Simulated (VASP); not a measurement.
# NbB2 (P6/mmm) in VASP: further runs

Runs on NbB2. Level: PBEsol. Tasks: single point, relaxation of cell and atoms.

Program: VASP 6.6.1. These are calculated values, not measurements. Logs are shortened: lines on timing, memory, paths and dates and some standing lists are left out, and cuts for length are marked.

**1. The cell of the first run**

Symmetry: P6/mmm, No. 191, hexagonal system. The conventional cell has a = 3.098 Å, b = 3.098 Å, c = 3.290 Å, α = 90.00°, β = 90.00°, γ = 120.00°. Around Nb (site symmetry 6/mmm) lie 12 B at 2.43 Å. B (site symmetry -6m2) is surrounded by 3 B at 1.79 Å.

**2. Single point, PBEsol (cell and atoms relaxed tightly for phonons)**

File INCAR:

```
  ALGO = Normal
  EDIFF = 1E-6
  ENCUT = 520
  GGA = PS
  ISIF = 2
  ISMEAR = 1
  LASPH = T
  LCHARG = T
  LELF = T
  LREAL = F
  LVHAR = T
  LWAVE = F
  NBANDS = 16
  NELM = 80
  PREC = Accurate
  SIGMA = 0.2
```

File KPOINTS:

```
k-points
0
Gamma
  18 18 16
```

File POSCAR:

```
NbB2
1.0
    3.0977758358      0.0000000000      0.0000000000
   -1.5488879179      2.6827525690      0.0000000000
    0.0000000000      0.0000000000      3.2897221241
Nb B
1 2
Direct
    0.0000000000      0.0000000000      0.0000000000
    0.3333333333      0.6666666667      0.5000000000
    0.6666666667      0.3333333333      0.5000000000
```

Potentials or basis: VASP PAW PBE potentials, release 64 (Nb_sv, B).

On the command line:

```
cat potpaw_PBE.64/Nb_sv/POTCAR potpaw_PBE.64/B/POTCAR > POTCAR
mpirun -np 1 vasp_std > vasp.out
```

OUTCAR:

```text
EDIFF = 1E-6
   ENCUT = 520
   GGA = PS
   ISIF = 2
   ISMEAR = 1
   LASPH = T
   LREAL = F
   NELM = 80
   PREC = Accurate

 ion  position               nearest neighbor table
   1  0.000  0.000  0.000-   2 2.43   3 2.43   2 2.43   3 2.43   2 2.43   2 2.43   3 2.43   3 2.43
                             3 2.43   3 2.43   2 2.43   2 2.43
   2  0.333  0.667  0.500-   3 1.79   3 1.79   3 1.79   1 2.43   1 2.43   1 2.43   1 2.43   1 2.43
                             1 2.43
   3  0.667  0.333  0.500-   2 1.79   2 1.79   2 1.79   1 2.43   1 2.43   1 2.43   1 2.43   1 2.43
                             1 2.43

  LATTYP: Found a hexagonal cell.
 ALAT       =     3.0977758358
 C/A-ratio  =     1.0619626140

  Lattice vectors:

 A1 = (   3.0977758358,   0.0000000000,   0.0000000000)
 A2 = (  -1.5488879179,   2.6827525690,   0.0000000000)
 A3 = (   0.0000000000,   0.0000000000,   3.2897221241)

Analysis of symmetry for initial positions (statically):
=====================================================================
 Subroutine PRICEL returns:
 Original cell was already a primitive cell.

 Routine SETGRP: Setting up the symmetry group for a
 hexagonal supercell.

 Subroutine GETGRP returns: Found 24 space group operations
 (whereof 24 operations were pure point group operations)
 out of a pool of 24 trial point group operations.

The static configuration has the point symmetry D_6h.

Analysis of symmetry for dynamics (positions and initial velocities):
=====================================================================
 Subroutine PRICEL returns:
 Original cell was already a primitive cell.

 Routine SETGRP: Setting up the symmetry group for a
 hexagonal supercell.

 Subroutine GETGRP returns: Found 24 space group operations
 (whereof 24 operations were pure point group operations)
 out of a pool of 24 trial point group operations.

The dynamic configuration has the point symmetry D_6h.

 Subroutine INISYM returns: Found 24 space group operations
 (whereof 24 operations are pure point group operations),
 and found     1 'primitive' translations

----------------------------------------------------------------------------------------

                                     Primitive cell

  volume of cell :      27.3395
[... 84 lines left out ...]
   ICHARG =      2    charge: 1-file 2-atom 10-const
   ISPIN  =      1    spin polarized calculation?
   LNONCOLLINEAR =      F non collinear calculations
   LSORBIT =      F    spin-orbit coupling
   LASPH  =      T    aspherical Exc in radial PAW
   ENCUT  =  520.0 eV  38.22 Ry    6.18 a.u.   5.76  5.76  6.12*2*pi/ulx,y,z
   NELM   =     80;   NELMIN=  2; NELMDL= -5     # of ELM steps
   EDIFF  = 0.1E-05   stopping-criterion for ELM
   LREAL  =      F    real-space projection
   EDIFFG = 0.1E-04   stopping-criterion for IOM
   NSW    =      0    number of steps for IOM
   IBRION =     -1    ionic relax: 0-MD 1-quasi-New 2-CG
   NFREE  =      0    steps in history (QN), initial steepest desc. (CG)
   ISIF   =      2    stress and relaxation
   ISYM   =      2    0-nonsym 1-usesym 2-fastsym
   POTIM  = 0.5000    time-step for ionic-motion
   TEBEG  =    0.0;   TEEND  =   0.0 temperature during run
   PSTRESS=    0.0 pullay stress
   NELECT =      19.0000    total number of electrons
   NUPDOWN=      -1.0000    fix difference up-down
   EMIN   =  10.00;   EMAX   =-10.00  energy-range for DOS
   EFERMI =   0.00;   METHOD = LEGACY
   ISMEAR =     1;   SIGMA  =   0.20  broadening in eV -4-tet -1-fermi 0-gaus
   EFERMI_NEDOS =   21; number of points for ismear=-14 and -15
   IALGO  =     38    algorithm
   IMIX   =      4    mixing-type and parameters
     AMIX     =   0.40;   BMIX     =  1.00
     AMIX_MAG =   1.60;   BMIX_MAG =  1.00
  volume/ion in A,a.u.               =       9.11        61.50
  Fermi-wavevector in a.u.,A,eV,Ry     =   1.450094  2.740280 28.609950  2.102772
  Thomas-Fermi vector in A             =   2.567745
   LORBIT       =      0    0 simple, 1 ext, 2 COOP (PROOUT), +10 PAW based schemes
   GGA     = PS    functional components
   LHFCALC =     F    Hartree Fock is set to
   AEXX    =    0.0000 exact exchange contribution
   IVDW    =     0    specifies the selected vdW correction
   LEPSILON=     F    determine dielectric tensor
   LRPA    =     F    only Hartree local field effects (RPA)
 non-spin polarized calculation
 Methfessel and Paxton  Order N= 1 SIGMA  =   0.20
  energy-cutoff  :      520.00
  volume of cell :       27.34
 maximum number of plane-waves:       752
 NGX is ok and might be reduce to    24
   NGX = 11   NGY = 11   NGZ = 13

 number of electron      19.0000000 magnetization

 Free energy of the ion-electron system (eV)
  ---------------------------------------------------
  ext. energy  EPLUGINS =         0.00000000
  ---------------------------------------------------
  free energy    TOTEN  =       -27.40584858 eV

  energy without entropy =      -27.40636861  energy(sigma->0) =      -27.40602192

 E-fermi :  12.6526     XC(G=0): -13.2308

 val. band max:       12.6491584199   @ k =   0.3333   0.3333   0.0000
 cond. band min:      12.6556821663   @ k =   0.0556   0.0556   0.3125
 fundamental gap:      0.0065237464
 Fermi energy:        12.6526318936

 k-point     1 :       0.0000    0.0000    0.0000
  band No.  band energies     occupation
      1     -43.0234      2.00000
      2     -19.2332      2.00000
      3     -18.7834      2.00000
      4     -18.7834      2.00000
      5      -1.7286      2.00000
      6       8.2060      2.00000
[... 433 lines left out ...]
      3     -19.1005      2.00000
      4     -19.0130      2.00000
      5       1.7603      2.00000
      6       3.3599      2.00000
[... 8 lines left out ...]
     15      20.8578      0.00000
     16      21.0228      0.00000

 [... further k-points ...]
[... 5 lines left out ...]
  --------------------------------------------------------------------------------------
  -------------------------------------------------------------------------------------
  Total       -0.1118074     -0.1118074     -0.1408816      0.0000000      0.0000000      0.0000000
  in kB       -6.5522613     -6.5522613     -8.2561046      0.0000000      0.0000000      0.0000000
  external PRESSURE =      -7.1202091 kB  Pullay stress =       0.0000000 kB

 VOLUME and BASIS-vectors are now :
 -----------------------------------------------------------------------------
  energy-cutoff  :      520.00
  volume of cell :       27.34
      direct lattice vectors                 reciprocal lattice vectors
     3.097775836  0.000000000  0.000000000     0.322812254  0.186375742  0.000000000
    -1.548887918  2.682752569  0.000000000     0.000000000  0.372751484  0.000000000
     0.000000000  0.000000000  3.289722124     0.000000000  0.000000000  0.303977042

 POSITION                                       TOTAL-FORCE (eV/Angst)
 -----------------------------------------------------------------------------------
      0.00000      0.00000      0.00000         0.000000      0.000000      0.000000
     -0.00000      1.78850      1.64486        -0.000000      0.000000     -0.000000
      1.54889      0.89425      1.64486        -0.000000      0.000000      0.000000
 -----------------------------------------------------------------------------------
    total drift:                               -0.000000      0.000000      0.000000

  FREE ENERGIE OF THE ION-ELECTRON SYSTEM (eV)
  ---------------------------------------------------
  free  energy   TOTEN  =       -27.4058485794 eV

  energy  without entropy=      -27.4063686054  energy(sigma->0) =      -27.40602192
```

OSZICAR:

```text
N       E                     dE             d eps       ncg     rms          rms(c)
DAV:   1     0.137272141445E+03    0.13727E+03   -0.99282E+03 10672   0.117E+03
DAV:   2    -0.245421098735E+02   -0.16181E+03   -0.15670E+03 13208   0.394E+02
DAV:   3    -0.304271947301E+02   -0.58851E+01   -0.57697E+01 17160   0.648E+01
DAV:   4    -0.306224773362E+02   -0.19528E+00   -0.19504E+00 13384   0.107E+01
DAV:   5    -0.306277673746E+02   -0.52900E-02   -0.52887E-02 17456   0.161E+00    0.121E+01
DAV:   6    -0.273898303125E+02    0.32379E+01   -0.12082E+01 17360   0.261E+01    0.299E+00
DAV:   7    -0.274084147227E+02   -0.18584E-01   -0.42570E-01 12536   0.562E+00    0.199E+00
DAV:   8    -0.274066362539E+02    0.17785E-02   -0.57350E-02 19264   0.201E+00    0.263E-01
DAV:   9    -0.274059490531E+02    0.68720E-03   -0.65077E-03 15552   0.726E-01    0.124E-01
DAV:  10    -0.274058488892E+02    0.10016E-03   -0.68061E-04 14200   0.255E-01    0.271E-02
DAV:  11    -0.274058494005E+02   -0.51130E-06   -0.35047E-05 14680   0.640E-02    0.137E-02
DAV:  12    -0.274058485794E+02    0.82115E-06   -0.23289E-06 12224   0.132E-02
   1 F= -.27405849E+02 E0= -.27406022E+02  d E =0.520026E-03
```

stdout:

```text
POSCAR found type information on POSCAR NbB
 POSCAR found :  2 types and       3 ions
 scaLAPACK will be used
 -----------------------------------------------------------------------------
|                                                                             |
|                                                                             |
|     You enforced a specific xc type in the INCAR file but a different       |
|     I HOPE YOU KNOW WHAT YOU ARE DOING!                                     |
|                                                                             |
 -----------------------------------------------------------------------------

 LDA part: xc-table for (Slater+PW92), standard interpolation
 POSCAR, INCAR and KPOINTS ok, starting setup
 FFT: planning ... GRIDC
 FFT: planning ... GRID_SOFT
 FFT: planning ... GRID
 WAVECAR not read
 entering main loop
```

Wall time 35 s (1 thread of Intel Xeon 6975P-C (Granite Rapids), shared host); peak memory 0.25 GiB.

What came out:

```
Free energy            : -27.4058 eV
Pressure               : -0.7 GPa
Band gap on the k mesh : none (metal or under the smearing width)
```

Caveat: the PAW data sets were made with another functional, which shifts forces and pressure a little.

(Continued in part 2 of 2.)
